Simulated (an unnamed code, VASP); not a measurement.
# Ca8F15 (V_F): VASP beside the unnamed code, part 2 of 2

One calculation is typed for both programs; each brings its own data sets. How far apart do they land? The cell is taken from a series of runs on this material, whose earlier steps may have relaxed, scaled, displaced or heated it; both programs get it as it stands.

VASP 6.6.1 and the unnamed code.

So far. Step 2 (VASP: single point, HSE06): The run ends at a pressure of 2.57 GPa, with forces up to 0.090 eV/Å.

## (3) the unnamed code: single point, HSE06

Level of this step: the unnamed code beside VASP: Kohn-Sham DFT, plane waves, HSE06 (unnamed code).

The unnamed code runs on its default PAW (the set named soft_2) files.

The same cell, functional and mesh now go to the unnamed code.

The input, input.yaml:

```yaml
crystal:
  checkpoint: "../qm1.relax.run"
  host: checkpoint
total_charge: -1
basis:
  ecutwfc: 420
  xc_grid: 2
hamiltonian:
  xc: hse06
kpoints:
  mp_grid: { grid: [1, 1, 1] }
scf:
  occupations: { method: fixed }
  max_iter: 60
output:
  forces: true
  charged_corrections:
    epsilon: 2.29
    static_epsilon: 9.61
    defect_position: [0.375, 0.375, 0.375]
  eigenvalues: true
  eigenstates: { localisation: true }
  populations: true
checkpoint:
  read: "../qm1.relax.run"
  write: "../qm1.hyb.run"
  compress: false
  write_wavefunctions: false
  write_every: 100000
```

The run is started by

```bash
$ dft run input.yaml --threads 4 --pin off --max-ram 9420MiB --backend cpu --events-out ev --progress --plain --runs-dir out
```

Numbers of over 12 decimals in the logs are rounded to 6 here.

Output:

```text
Warning: checkpoint.read: hamiltonian.xc differs: saved pbe, current hse06; the SCF iterates under this deck's functional from the saved state
crystal.checkpoint: the structure is that of <dir>, a `relax` run, at its step 4: its result, under pbe at a charge of -1 e; 23 atoms read, 0 with a starting moment; this deck's functional is hse06; crystal.structure_sha256 for this input is
exact exchange: scf.exx.singularity resolves to wigner_seitz, which cuts the screened interaction at the faces of the exchange supercell's Wigner-Seitz cell, so that each pair interacts once, at the shortest of its separations (the periodic images that this leaves out come, for a point-like exchange hole, to about 0.124 eV on a filled level). The cut falls within the interaction's reach, and what an exchange supercel [...]
Engine: dft, aarch64-unknown-linux-gnu
Pseudopotentials: kind: paw
Pseudopotential: Ca, paw, valence charge 10, recommended cutoff 420 eV (normal), Ca.paw
Pseudopotential: F, paw, valence charge 7, recommended cutoff 420 eV (normal), F.paw
Functional definition: HSE06
  parameter a = 0.25
  parameter omega = 0.11/bohr
  exchange = pbe_x - a*pbe_x_sr(omega) + a*exact_x_sr(omega)
  correlation = pbe_c
davidson cushion auto → on  (no smearing: the cushion is to keep the highest requested band from converging to the state above it; pin scf.eigensolver.cushion to override)
Crystal: 23 atoms, lattice volume = 334.889 Å³
Basis set: ecut = 420 eV, 6567 PW (Γ), exchange–correlation on 108×108×108 points (8 copies of the dense FFT grid, shifted against one another)
Bands: 116, of which v1, the nominal top of the filled ones, is band 93 counted from 1 (92 counted from 0)
Symmetry: 1 space group operations
Space group: P1 (ITA 1), of the structure as read, at distance tolerance 6.9e-5 Å
k-points: 1
Non-local potential: Ca, projectors of the file, l = 0: 3, l = 1: 2, l = 2: 2
Non-local potential: F, projectors of the file, l = 0: 2, l = 1: 2, l = 2: 1
PAW form: soft (Blöchl's): semilocal exchange-correlation on the pseudo side does not see the compensation charge
PAW frozen core: Ca, regenerated for the run's functional, and the local potential with it (the file was generated under x = pbe(κ = 0.804, μ = 0.219515), c = pbe(β = 0.066725))
PAW frozen core: F, regenerated for the run's functional, and the local potential with it (the file was generated under x = pbe(κ = 0.804, μ = 0.219515), c = pbe(β = 0.066725))
PAW one-centre angular grid: Ca, 110 points (default); XC on 64 Gauss nodes
PAW one-centre angular grid: F, 110 points (default); XC on 64 Gauss nodes
Initial density: read from a saved state, or passed on in memory by an earlier SCF of this step, an earlier step, the calling program or the single point that the run made first
Initial wavefunctions: pseudopotential atomic-orbital guess
Functional: x = pbe(κ = 0.804, μ = 0.219515), c = pbe(β = 0.066725), warm-up for x = pbe(κ = 0.804, μ = 0.219515) + 0.25 (exact − pbe) at short range (hse, ω = 0.207870 Å⁻¹), c = pbe(β = 0.066725); HSE06 as pw.x's `hse` composes it (authors' and Libxc's form: `xc: wpbeh`)
iter 1 solved again at ethr=4.44e-6 eV; its pass at ethr=1.00e-1 eV (dr2=8.25e-3 eV) is discarded
SCF iter   1: F=—  HF=-26697.601718 eV  |F-HF|=—  |Δ(HF+E_count)|=         —  Δρ=3.92e-4  dr2=3.12e-4  ethr=4.44e-6  ⟨swp⟩=12.0  Hψ=1529  notcnv=0
preconditioner: auto → none  [insulator: Δε(μ)=2.079 eV  Ē_g=17.910 eV  n_scr=64 (ndim 8)  ℏωp=26.5 eV  f_vac=0.082]
iter 2 solved again at ethr=9.16e-9 eV; its pass at ethr=1.68e-7 eV (dr2=1.70e-5 eV) is discarded
SCF iter   2: F=-26697.601575 eV  HF=-26697.601588 eV  |F-HF|=1.37e-5  |Δ(HF+E_count)|=   1.30e-4  Δρ=1.07e-4  dr2=1.73e-5  ethr=9.16e-9  ⟨swp⟩=3.0  Hψ=641  notcnv=0
SCF 1 stopped early in 2 iterations: F = -26697.601575 eV  dr2 = 1.73e-5
  greatest PAW one-centre occupation: 0.995 electrons in one spin orbital (limit 2), on the Ca atom at site 14 (counted from 0), in its partial waves of l = 0
Initial density: handed on by an earlier stage of this run
Initial wavefunctions: those handed on with the density
Functional: x = pbe(κ = 0.804, μ = 0.219515) + 0.25 (exact − pbe) at short range (hse, ω = 0.207870 Å⁻¹), c = pbe(β = 0.066725); HSE06 as pw.x's `hse` composes it (authors' and Libxc's form: `xc: wpbeh`)
Exchange kernel: α = 0.2500, screened, ω = 0.2079 Å⁻¹, Wigner–Seitz truncation, v(0) = 697.6100 eV·Å³, q-mesh 1×1×1, nearest image of the exchange supercell L = 7.79 Å, pair-density grid 32×32×32, without the augmentation charges, whose exchange is taken in its separable form (sized by the pseudopotential files, 45×45×45 at the most)
Frozen-core exchange: fock
SCF iter   1: F=—  HF=-26702.048395 eV  |F-HF|=—  |Δ(HF+E_count)|=         —  Δρ=9.09e-3  dr2=3.45e-1  ethr=9.31e-8  ⟨swp⟩=11.0  Hψ=783  notcnv=0
preconditioner: auto → none  [insulator: Δε(μ)=2.961 eV  Ē_g=18.506 eV  n_scr=64 (ndim 8)  ℏωp=24.0 eV  f_vac=0.081]
SCF iter   2: F=—  HF=-26701.940202 eV  |F-HF|=—  |Δ(HF+E_count)|=   1.08e-1  Δρ=6.27e-3  dr2=4.50e-2  ethr=9.31e-8  ⟨swp⟩=9.0  Hψ=603  notcnv=0
SCF iter   3: F=—  HF=-26702.007725 eV  |F-HF|=—  |Δ(HF+E_count)|=   6.75e-2  Δρ=2.41e-3  dr2=1.57e-2  ethr=9.31e-8  ⟨swp⟩=8.0  Hψ=555  notcnv=0
[...]
greatest PAW one-centre occupation: 0.996 electrons in one spin orbital (limit 2), on the Ca atom at site 20 (counted from 0), in its partial waves of l = 0
hybrid outer 1: dexx = +9.328e-2 eV, tail = 1.07e-4 eV
Exchange kernel: α = 0.2500, screened, ω = 0.2079 Å⁻¹, Wigner–Seitz truncation, v(0) = 697.6100 eV·Å³, q-mesh 1×1×1, nearest image of the exchange supercell L = 7.79 Å, pair-density grid 32×32×32, without the augmentation charges, whose exchange is taken in its separable form (sized by the pseudopotential files, 45×45×45 at the most)
Frozen-core exchange: fock
SCF iter   1: F=—  HF=-26702.004601 eV  |F-HF|=—  |Δ(HF+E_count)|=         —  Δρ=8.84e-5  dr2=1.78e-5  ethr=2.88e-7  ⟨swp⟩=8.0  Hψ=346  notcnv=0
preconditioner: auto → none  [insulator: Δε(μ)=2.921 eV  Ē_g=18.332 eV  n_scr=64 (ndim 8)  ℏωp=24.0 eV  f_vac=0.092]
SCF iter   2: F=—  HF=-26702.004596 eV  |F-HF|=—  |Δ(HF+E_count)|=   5.38e-6  Δρ=1.59e-5  dr2=5.17e-7  ethr=9.08e-9  ⟨swp⟩=4.0  Hψ=327  notcnv=0
SCF iter   3: F=—  HF=-26702.004599 eV  |F-HF|=—  |Δ(HF+E_count)|=   2.90e-6  Δρ=1.48e-5  dr2=4.93e-7  ethr=1.22e-10  ⟨swp⟩=9.0  Hψ=468  notcnv=0
SCF iter   4: F=—  HF=-26702.004599 eV  |F-HF|=—  |Δ(HF+E_count)|=   1.33e-7  Δρ=1.17e-6  dr2=1.29e-8  ethr=1.22e-10  ⟨swp⟩=4.0  Hψ=372  notcnv=0
SCF iter   5: F=-26702.004599 eV  HF=-26702.004599 eV  |F-HF|=6.92e-9  |Δ(HF+E_count)|=   1.04e-7  Δρ=1.83e-6  dr2=1.10e-8  ethr=1.18e-12 (applied; sched 1.13e-12)  ⟨swp⟩=10.0  Hψ=467  notcnv=0
SCF 3 converged in 5 iterations: F = -26702.004599 eV  dr2 = 1.10e-8
  Residual-converged pass: ⟨swp⟩=2.0  Hψ=191  notcnv=0  max |occ|·‖R‖ = 1.3e-6 eV (tolerance 1.5e-6 eV)  dr2=1.10e-8  dr2_onsite=5.56e-10  max |Δocc| = 0.0e0
hybrid outer 2: dexx = +3.571e-6 eV, tail = 4.28e-8 eV, Δε = 2.39e-3 eV (about 4.99e-5 eV left of the loop's levels), ΔF = 1.06e-2 eV/Å (tail 8.21e-4)
the search or the solves at the SCF's close seem to have found levels that the self-consistency loop had missed (the run counts 1). By its estimate they hold under 1e-12 electrons; where the run keeps them, the occupations were computed again with them
hybrid SCF converged: 2 outer / 12 inner (+2 warm-up), last move |dexx| = 3.57e-6 eV, tail = 4.28e-8 eV
Stability not checked: this state was not tested for a lower state beside it, because the functional holds exact exchange (a hybrid, or Hartree-Fock), whose exchange loop this test does not read (fock_operator; see scf.lower_state_search)
Free energy (F): -26702.004599 eV
Frozen-core exchange: fock
Harris-Foulkes:  -26702.004599 eV  (|F-HF|=6.92e-9)
Internal energy: -26702.004599 eV  (E = F + TS)
E sigma→0 (E₀):  -26702.004599 eV
Fermi energy:    8.229387 eV
--- Per-component energies (eV) ---
  E_band       = -1970.428325
  E_kinetic    = 5377.174351
  E_local      = -14426.265656  (includes V_loc(G=0)·N_el)
  E_nonlocal   = 1585.205295
  E_hartree    = 5184.758255
  E_xc         = -1852.466095
  E_vxc        = -2325.585864  (∫ρ·V_xc dr)
  E_exx        = -632.821719  (= α·E_x^exact, valence–valence)
  E_paw        = -9718.881473  (= ΣΔE_a)
  E_vpaw       = -1284.857969  (= ΣTr[D̂ρ^β])
  E_aug_tail   = 0.030528  (compensation charges beyond the density's cutoff)
  E_ewald      = -12217.067315
  E_core_change = -1.670771  (= ΣΔE_core)
  E_smearing   = -0.000000  (= −TS)
  E_closure    = 0.000000  (closes the sum)
  E_deformation_potential = -14.397615  (in the stress; not in F)
  Σ components = -26702.004599   (vs F -26702.004599, Δ=-3.64e-12)
--- Forces (eV/Å), atoms counted from 1 ---
  atom   1  Ca    -0.00012693    -0.00684610    -0.00372504
  atom   2  F     -0.00220481     0.00046165    -0.00052445
  atom   3  Ca     0.00222192     0.00299578    -0.00319263
  atom   4  F     -0.00090753    -0.00278169    -0.00169686
  atom   5  F      0.00229591    -0.00041353    -0.09883506
  atom   6  Ca     0.00364492    -0.00686705     0.00063009
  atom   7  F      0.00263185     0.00297992    -0.00035267
  atom   8  F      0.00875682    -0.09810768     0.00340525
  atom   9  Ca    -0.00557514     0.00091431     0.00137050
  atom  10  F     -0.00303288    -0.00079098    -0.00092569
  atom  11  F      0.10264761    -0.00570318    -0.00071552
  atom  12  Ca    -0.00098630     0.00115511     0.00172299
  atom  13  F     -0.01001992     0.00072260    -0.00431292
  atom  14  F     -0.10662528     0.00044968     0.00083436
  atom  15  Ca    -0.00109025    -0.00063236     0.00356174
  atom  16  F      0.00941273    -0.00087041     0.00268035
  atom  17  F     -0.00552196     0.10754361    -0.00419891
  atom  18  Ca    -0.00231305     0.00724536    -0.00331851
  atom  19  F      0.00318096     0.00263663     0.00555788
  atom  20  F      0.00675230    -0.00701918     0.10833289
  atom  21  Ca    -0.00453172     0.00171307    -0.00313884
  atom  22  F      0.00006464    -0.00302969    -0.00280775
  atom  23  F      0.00138100     0.00431072    -0.00040961
  max |Σ_I F_I| component: 6.66e-5 eV/Å
--- Charged-cell corrections in eV (Makov–Payne, q = -1.000 e, ε = 2.290 of the electrons, 9.610 with the ions) ---
  F (periodic)     = -26702.004599  (uncorrected; the corrections below are reported, never added to it)
  E_corr1          = +1.307653  (monopole, q²α_M/2εL)
  F Makov-Payne    = n/a  (the rows are of the electrons' constant alone; dft place-levels tells what screens the charge)
  no potential alignment in this run, which stands beside a crystal: run the host's input off dft write-host-input, and read the two finished runs by dft place-levels (neither reads a slab, a wire or a sheet, whose cell leaves a vacuum)
--- Band table (eV) ---
  k-point 0: bands = [... 89 lower, 1.0948, 1.0953, 1.0958, 8.2294, 11.1506, 11.1529, 11.1581, 11.2141, ... 19 higher]
--- Löwdin populations: 23 sites ---
  site symbol       q [e]
     0     Ca      8.2586
     1      F      7.8113
     2     Ca      8.2586
     3      F      7.8209
     4      F      7.8162
     5     Ca      8.2586
     6      F      7.8209
     7      F      7.8162
     8     Ca      8.4705
     9      F      7.8209
    10      F      7.8162
    11     Ca      8.2587
    12      F      7.8210
    13      F      7.8162
    14     Ca      8.4689
    15      F      7.8210
    16      F      7.8162
    17     Ca      8.4688
    18      F      7.8210
    19      F      7.8162
    20     Ca      8.4689
    21      F      7.8126
    22      F      7.8292
  spilling = 0.009745 (of n_electrons = 186.000000)
```

It took 13 s on 4 threads of Arm Neoverse V1, shared host; peak memory 0.61 GiB.

In the SCF lines HF is the Harris–Foulkes energy and dr2 the Hartree energy of the density residual, in eV; the loop may stop once dr2 is under the threshold and the program's other checks hold. Hψ counts applications of the Hamiltonian.

## (4) Differences

Known differences besides the potentials themselves: exact exchange at q = 0 is treated differently, which shows on coarse meshes; VASP keeps PBE cores, the unnamed code makes them for the functional; fixed occupations in the unnamed code, narrow Gaussian smearing in VASP; the cutoff is 420 eV in the unnamed code and 520 eV in VASP (PREC = Accurate, projectors in real space); VASP takes a coarser grid for exact exchange (PRECFOCK = Fast). Total energies have different zeros and are not compared.

The two programs side by side:

| quantity | unnamed code | VASP | difference |
| --- | --- | --- | --- |
| gap on the k mesh (eV) | 2.921 | 3.043 | -0.121 |

Forces on 7 of the 23 atoms, those with the largest forces and the largest differences (eV/Å; atoms numbered as in POSCAR):

| atom | unnamed code x, y, z | VASP x, y, z |
| --- | --- | --- |
| F11 | 0.002, 0.000, -0.099 | 0.002, 0.000, -0.078 |
| F13 | 0.009, -0.098, 0.003 | 0.010, -0.075, 0.003 |
| F14 | -0.003, -0.001, -0.001 | -0.013, -0.002, -0.001 |
| F15 | 0.103, -0.006, -0.001 | 0.080, -0.005, -0.002 |
| F17 | -0.107, 0.000, 0.001 | -0.082, -0.001, 0.001 |
| F19 | -0.006, 0.108, -0.004 | -0.005, 0.088, -0.004 |
| F21 | 0.007, -0.007, 0.108 | 0.009, -0.008, 0.089 |

The forces differ by 6.9 meV/Å r.m.s., which is 27.9 % of the r.m.s. force of 0.025 eV/Å (both taken over all components). A gap on the mesh is an upper bound, since the band edges may lie between its points. The cell carries a charge of -1 e against a uniform background, so its pressure also hangs on how the neutralising background is counted, and in a defect's cell a gap may be the spacing between its levels.

## (5) Outcome

```
difference in gap on the k mesh (single point, HSE06) : -0.12 eV
r.m.s. force difference (single point, HSE06)         : 6.9 meV/Å
```

What this shows: The difference in gap on the k mesh is -0.12 eV (single point, HSE06), beyond the 0.08 eV picked in this series as the mark of a large difference. What causes the difference of the single point, HSE06 pair stays open here. How closely two codes agree says nothing of how well the functional describes the real material.

[Lines on the potential files, build, host, timing and source positions are cut from VASP's logs without a mark.]

[Logs are printed without paths, hosts, clocks, repeated set-up lines and the standing remarks that a program may print on its own settings, such as how far it seeks lower states.]

[Hosts, paths, dates, database ids (printed as entryN), source tags and the programs' standing remarks are cut or masked in the printed files.]

[VASP runs that did not converge can be left out without a line of their own.]
